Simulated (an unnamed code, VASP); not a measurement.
## MgCr2O4: VASP beside the unnamed code

Wanted: the spread between two codes on one cell, functional and k mesh. The cell is taken from a series of runs on this material, whose earlier steps may have relaxed, scaled, displaced or heated it; both programs get it as it stands.

Calculated with the unnamed code; plane waves, with VASP 6.6.1 beside it; BLYP with D3(BJ).

## 1. Starting point

Symmetry: I4_1/amd, No. 141, tetragonal system. The conventional cell has a = 5.892 Å, b = 5.892 Å, c = 8.317 Å, α = 90.00°, β = 90.00°, γ = 90.00°. Mg has 4 O at 1.93 Å nearest. Nearest to Cr lie 6 O at 2.01 Å. O has 1 Mg at 1.93 Å and 3 Cr at 2.01 Å nearest. Farther neighbours and most contacts between anions are not listed.

## 2. The unnamed code: relaxation of cell and atoms, BLYP with D3(BJ)

The unnamed code runs on its default PAW (the set named soft_2) files.

The relaxed volume is the usual yardstick between codes: in a stiff, nearly cubic crystal its relative difference is about their pressure difference at one cell divided by the bulk modulus.

The input, input.yaml:

```yaml
crystal:
  lattice:
    - [-2.945995, 2.945995, 4.158385]
    - [2.945995, -2.945995, 4.158385]
    - [2.945995, 2.945995, -4.158385]
  atoms:
    - { symbol: Mg, position: [0.75, 0.25, 0.5] }
    - { symbol: Mg, position: [0.0, 0.0, 0.0] }
    - { symbol: Cr, position: [0.375, 0.625, 0.75], spin: 3.0 }
    - { symbol: Cr, position: [0.375, 0.125, 0.75], spin: -3.0 }
    - { symbol: Cr, position: [0.875, 0.625, 0.25], spin: 3.0 }
    - { symbol: Cr, position: [0.375, 0.625, 0.25], spin: -3.0 }
    - { symbol: O, position: [0.1348, 0.8665, 0.2683] }
    - { symbol: O, position: [0.6165, 0.8482, 0.2317] }
    - { symbol: O, position: [0.5982, 0.8665, 0.7317] }
    - { symbol: O, position: [0.6165, 0.3848, 0.7683] }
    - { symbol: O, position: [0.6152, 0.3835, 0.2317] }
    - { symbol: O, position: [0.1335, 0.8652, 0.7317] }
    - { symbol: O, position: [0.1518, 0.3835, 0.7683] }
    - { symbol: O, position: [0.1335, 0.4018, 0.2683] }
kpoints:
  mp_grid: { grid: [6, 6, 6] }
hamiltonian:
  xc: blyp
  dispersion: d3bj
scf:
  occupations: { method: gaussian, width: 0.02 }
output:
  forces: true
  stress: true
  eigenvalues: true
  populations: true
magnetization:
  spin_polarized: true
relax:
  adjacent_minimum: "off"
  f_tol: 0.005
  max_steps: 60
  cell: { stress_tol: 0.03 }
```

Launch:

```bash
$ dft run input.yaml --threads 4 --pin off --max-ram 16384MiB --backend cpu --events-out ev --progress --plain --runs-dir out
```

Numbers of over 12 decimals in the logs are rounded to 6 here.

The program printed:

```text
Engine: dft, aarch64-unknown-linux-gnu
Pseudopotentials: kind: paw
Pseudopotential: Mg, paw, valence charge 10, recommended cutoff 420 eV (normal), Mg.paw
Pseudopotential: Cr, paw, valence charge 14, recommended cutoff 420 eV (normal), Cr.paw
Pseudopotential: O, paw, valence charge 6, recommended cutoff 420 eV (normal), O.paw
Functional definition: BLYP
  parameter beta = 0.0042
  parameter a = 0.04918
  parameter b = 0.132
  parameter c = 0.2533
  parameter d = 0.349
  exchange = b88_x(beta = beta)
  correlation = lyp_c(a = a, b = b, c = c, d = d)
Crystal: 14 atoms, lattice volume = 144.361 Å³
Basis set: ecut = 420 eV, 2741 PW (Γ), exchange–correlation on 80×80×80 points (8 copies of the dense FFT grid, shifted against one another)
Bands: 82, of which v1, the nominal top of the filled ones, is band 62 counted from 1 (61 counted from 0)
Symmetry: 8 space group operations
Space group: Imma (ITA 74), of the structure as read, at distance tolerance 5.2e-5 Å
Magnetic group: BNS 141.555 (UNI 1215), of the structure as read, at distance tolerance 5.2e-5 Å
k-points: 46 of 216
Non-local potential: Mg, projectors of the file, l = 0: 3, l = 1: 2, l = 2: 1
Non-local potential: Cr, projectors of the file, l = 0: 3, l = 1: 2, l = 2: 3, l = 3: 1
Non-local potential: O, projectors of the file, l = 0: 2, l = 1: 2, l = 2: 1
PAW form: soft (Blöchl's): semilocal exchange-correlation on the pseudo side does not see the compensation charge
PAW frozen core: Mg, regenerated for the run's functional, and the local potential with it (the file was generated under x = pbe(κ = 0.804, μ = 0.219515), c = pbe(β = 0.066725))
PAW frozen core: Cr, regenerated for the run's functional, and the local potential with it (the file was generated under x = pbe(κ = 0.804, μ = 0.219515), c = pbe(β = 0.066725))
PAW frozen core: O, regenerated for the run's functional, and the local potential with it (the file was generated under x = pbe(κ = 0.804, μ = 0.219515), c = pbe(β = 0.066725))
PAW one-centre angular grid: Mg, 110 points (default); XC on 64 Gauss nodes
PAW one-centre angular grid: Cr, 590 points (default); XC on 64 Gauss nodes
PAW one-centre angular grid: O, 110 points (default); XC on 64 Gauss nodes
Initial density: superposition of atomic densities (chi_scale 0.1, normalization cell, long waves kept (reshape's long-wave potential 0.02 eV rms))
Starting moments: Σ|m| = 12 μB on 4 of 14 sites
Starting magnetic order: altermagnet, d-wave, planar spin-momentum locking; spin-degenerate planes through Γ normal to [1 -1 0], [1 1 2] of the run's lattice
Initial wavefunctions: pseudopotential atomic-orbital guess
Functional: x = b88, c = lyp
SCF iter   1: F=—  HF=-21968.005019 eV  |F-HF|=—  |Δ(HF+E_count)|=         —  Δρ=4.68e-2 (↑4.68e-2 ↓4.68e-2)  dr2=4.99e0  dr2_m=1.38e0  M=0.000 μB ∫|m|=11.632 μB  β_m=0.30  ethr=3.10e-3  ⟨swp⟩=5.7  Hψ=27051  notcnv=0  defer=291
Mixer restart at iter 1: flushing history
preconditioner: auto → Resta (q_TF=auto, 2.660 Å⁻¹)  ε∞=6.8  [insulator: Δε(μ)=1.141 eV  Ē_g=11.209 eV  σ=0.020 eV  W_gap=1.00  n_scr=58 (ndim 8)  ℏωp=26.9 eV  f_vac=0.000  D(μ)=0.00/eV (n_scr^D=0)  ε∞_Penn≈6.8]
spin=Collinear: Resta preconditioning applied to the charge; magnetization (m = ρ↑ − ρ↓) channel mixes plain (no charge-response kernel on spin).
SCF iter   2: F=—  HF=-21967.288053 eV  |F-HF|=—  |Δ(HF+E_count)|=   7.17e-1  Δρ=3.34e-2 (↑3.34e-2 ↓3.34e-2)  dr2=2.25e0  dr2_m=7.47e-1  M=0.000 μB ∫|m|=11.673 μB  β_m=0.61  ethr=3.10e-3  ⟨swp⟩=2.0  Hψ=9260  notcnv=0  defer=1320
SCF iter   3: F=—  HF=-21966.931577 eV  |F-HF|=—  |Δ(HF+E_count)|=   3.56e-1  Δρ=7.83e-3 (↑7.83e-3 ↓7.83e-3)  dr2=3.31e-1  dr2_m=9.47e-3  M=0.000 μB ∫|m|=11.702 μB  β_m=0.62  ethr=1.81e-3  ⟨swp⟩=2.0  Hψ=12512  notcnv=0  defer=1320
SCF iter   4: F=—  HF=-21966.925774 eV  |F-HF|=—  |Δ(HF+E_count)|=   5.80e-3  Δρ=2.39e-3 (↑2.39e-3 ↓2.39e-3)  dr2=3.45e-2  dr2_m=3.61e-4  M=0.000 μB ∫|m|=11.730 μB  β_m=0.70  ethr=2.67e-4  ⟨swp⟩=3.1  Hψ=14424  notcnv=0  defer=1318
SCF iter   5: F=—  HF=-21966.931416 eV  |F-HF|=—  |Δ(HF+E_count)|=         —  Δρ=1.03e-3 (↑1.03e-3 ↓1.03e-3)  dr2=5.09e-3  dr2_m=3.79e-4  M=0.000 μB ∫|m|=11.718 μB  β_m=0.70  ethr=2.78e-5  ⟨swp⟩=2.6  Hψ=11716  notcnv=0  defer=1318
Mixer restart at iter 5: flushing history
SCF iter   6: F=—  HF=-21966.933688 eV  |F-HF|=—  |Δ(HF+E_count)|=   2.27e-3  Δρ=5.24e-4 (↑5.24e-4 ↓5.24e-4)  dr2=2.21e-3  dr2_m=2.80e-5  M=0.000 μB ∫|m|=11.720 μB  β_m=0.85  ethr=4.11e-6  ⟨swp⟩=2.0  Hψ=9654  notcnv=0  defer=1318
SCF iter   7: F=—  HF=-21966.934970 eV  |F-HF|=—  |Δ(HF+E_count)|=   1.28e-3  Δρ=4.07e-4 (↑4.07e-4 ↓4.06e-4)  dr2=6.69e-4  dr2_m=2.88e-5  M=0.000 μB ∫|m|=11.715 μB  β_m=0.72  ethr=1.78e-6  ⟨swp⟩=2.0  Hψ=10826  notcnv=0  defer=1318
[...]
basis re-selected at this cell: Δ(F+E_penalty+E_count) = +1.924e-6 eV, ΔP = +0.000 GPa vs the last step (what re-selecting the basis moved, of the pressure what is left beyond the Pulay correction that the steps carried, after the strain that the cell walked since its last selection, with what the two solves' SCF thresholds leave and, on support functions, any second-order correction that the steps lacked; it is no m [...]
SCF converged after 4 iterations
Magnetization: 0.0000 μB (62.0000 up, 62.0000 down)
Absolute magnetization: 11.7364 μB (∫|ρ↑−ρ↓|, with the PAW one-centre terms)
Spin contamination: 5.7504 ħ² per cell (⟨S²⟩ above its minimum at these occupations)
Per-site moments (μB) at R_I (Å): [(-6.438941509649891e-9, 0.806636), (-6.438941906818174e-9, 0.806636), (2.341226, 0.826899), (-2.341227, 0.826899), (2.341226, 0.826899), (-2.341227, 0.826899), (-0.012022, 0.806636), (0.012022, 0.806636), (-0.012022, 0.806636), (0.012022, 0.806636), (-0.012022, 0.806636), (0.012022, 0.806636), (-0.012022, 0.806636), (0.012022, 0.806636)]
Free energy (F): -21966.985042 eV
Harris-Foulkes:  -21966.985042 eV  (|F-HF|=1.46e-11)
Internal energy: -21966.985042 eV  (E = F + TS)
E sigma→0 (E₀):  -21966.985042 eV
Fermi energy:    11.934308 eV
--- Per-component energies (eV) ---
  E_band       = -1544.493985
  E_kinetic    = 2928.127768
  E_local      = -12284.706077  (includes V_loc(G=0)·N_el)
  E_nonlocal   = 895.869579
  E_hartree    = 4867.712357
  E_xc         = -1194.382924
  E_vxc        = -1520.018324  (∫ρ·V_xc dr)
  E_paw        = -6699.356939  (= ΣΔE_a)
  E_vpaw       = -1299.212662  (= ΣTr[D̂ρ^β])
  E_aug_tail   = 0.021317  (compensation charges beyond the density's cutoff)
  E_ewald      = -10473.884668
  E_disp       = -6.471132  (pairwise vdW)
  E_core_change = 0.085677  (= ΣΔE_core)
  E_smearing   = -0.000000  (= −TS)
  E_closure    = -0.000000  (closes the sum)
  Σ components = -21966.985042   (vs F -21966.985042, Δ=0.00e0)
--- Forces (eV/Å), atoms counted from 1 ---
  atom   1  Mg     0.00000000     0.00000000    -0.00000055
  atom   2  Mg     0.00000000     0.00000000     0.00000055
  atom   3  Cr     0.00000000     0.00000000     0.00000000
  atom   4  Cr     0.00000000     0.00000000     0.00000000
  atom   5  Cr     0.00000000     0.00000000     0.00000000
  atom   6  Cr     0.00000000    -0.00000000     0.00000000
  atom   7  O      0.00000000    -0.00027530    -0.00009357
  atom   8  O      0.00029287     0.00000000    -0.00009409
  atom   9  O      0.00000000     0.00027530    -0.00009357
  atom  10  O     -0.00029287     0.00000000    -0.00009409
  atom  11  O      0.00000000     0.00027530     0.00009357
  atom  12  O      0.00029287     0.00000000     0.00009409
  atom  13  O      0.00000000    -0.00027530     0.00009357
  atom  14  O     -0.00029287     0.00000000     0.00009409
  max |Σ_I F_I| component: 0.00e0 eV/Å
--- Stress (GPa, compression-positive) ---
        0.004994       0.000000       0.000000
        0.000000       0.004730       0.000000
        0.000000       0.000000      -0.004352
  P = ⅓ Tr σ = 0.0018 GPa (0.018 kbar)
--- Band table (eV; the first three rows and the last of 92) ---
  k-point 0 ↑: bands = [... 58 lower, 10.3574, 10.3620, 10.7541, 10.7580, 12.8053, 12.9671, 13.1893, 13.2258, ... 16 higher]
  k-point 1 ↑: bands = [... 58 lower, 10.4106, 10.4188, 10.7427, 10.7782, 12.9264, 12.9669, 13.1469, 13.2550, ... 16 higher]
  k-point 2 ↑: bands = [... 58 lower, 10.5083, 10.5911, 10.7399, 10.8200, 12.9137, 12.9761, 13.2087, 13.3494, ... 16 higher]
  k-point 45 ↓: bands = [... 58 lower, 10.5619, 10.7811, 10.9109, 11.1241, 12.7446, 12.7977, 13.2079, 13.2713, ... 16 higher]
--- Relaxed structure (7 steps of the walk, 7 accepted, 3 SCFs on fresh bases) ---
  F+E_penalty+E_count = -21966.98504180 eV   max|allowed force component| = 2.929e-4 eV/Å   (the final SCF, on the basis selected at the relaxed cell)
  cell:  # Å, volume = 145.3014 Å³
    - [-2.974203, 2.974207, 4.106465]
    - [2.974203, -2.974207, 4.106465]
    - [2.974203, 2.974207, -4.106465]
  atoms:
    - { symbol: Mg, position: [0.750000, 0.250000, 0.5] }
    - { symbol: Mg, position: [-7.611623003534719e-8, -7.611623003540634e-8, 0] }
    - { symbol: Cr, position: [0.375000, 0.625, 0.75] }
    - { symbol: Cr, position: [0.375, 0.125000, 0.75] }
    - { symbol: Cr, position: [0.875, 0.625, 0.25] }
    - { symbol: Cr, position: [0.375000, 0.625, 0.25] }
    - { symbol: O, position: [0.142835, 0.868647, 0.274188] }
    - { symbol: O, position: [0.618647, 0.844458, 0.225812] }
    - { symbol: O, position: [0.594459, 0.868647, 0.725812] }
    - { symbol: O, position: [0.618647, 0.392835, 0.774188] }
    - { symbol: O, position: [0.607165, 0.381353, 0.225812] }
    - { symbol: O, position: [0.131353, 0.857165, 0.725812] }
    - { symbol: O, position: [0.155541, 0.381353, 0.774188] }
    - { symbol: O, position: [0.131353, 0.405542, 0.274188] }
--- Löwdin populations: 14 sites ---
  site symbol       q [e]    m [muB]
     0     Mg      8.4065    -0.0000
     1     Mg      8.4065    -0.0000
     2     Cr     12.8143     2.7171
     3     Cr     12.8143    -2.7171
     4     Cr     12.8143     2.7171
     5     Cr     12.8143    -2.7171
     6      O      6.9138    -0.0162
     7      O      6.9138     0.0162
     8      O      6.9138    -0.0162
     9      O      6.9138     0.0162
    10      O      6.9138    -0.0162
    11      O      6.9138     0.0162
    12      O      6.9138    -0.0162
    13      O      6.9138     0.0162
  spilling = 0.004993 (of n_electrons = 124.000000)
```

It took 3.7 min on 4 threads of Arm Neoverse V1, shared host; peak memory 1.2 GiB.

Reading the cycles: dr2 is the Hartree energy of the density residual (eV), the measure of convergence; HF is the Harris–Foulkes estimate of the energy, which meets the free energy F at convergence.

(Continued in part 2 of 2.)

[Lines on the potential files, build, host, timing and source positions are cut from VASP's logs without a mark.]

[Logs are printed without paths, hosts, clocks, repeated set-up lines and the standing remarks that a program may print on its own settings, such as how far it seeks lower states.]

[Hosts, paths, dates, database ids (printed as entryN), source tags and the programs' standing remarks are cut or masked in the printed files.]

[VASP runs that did not converge can be left out without a line of their own.]
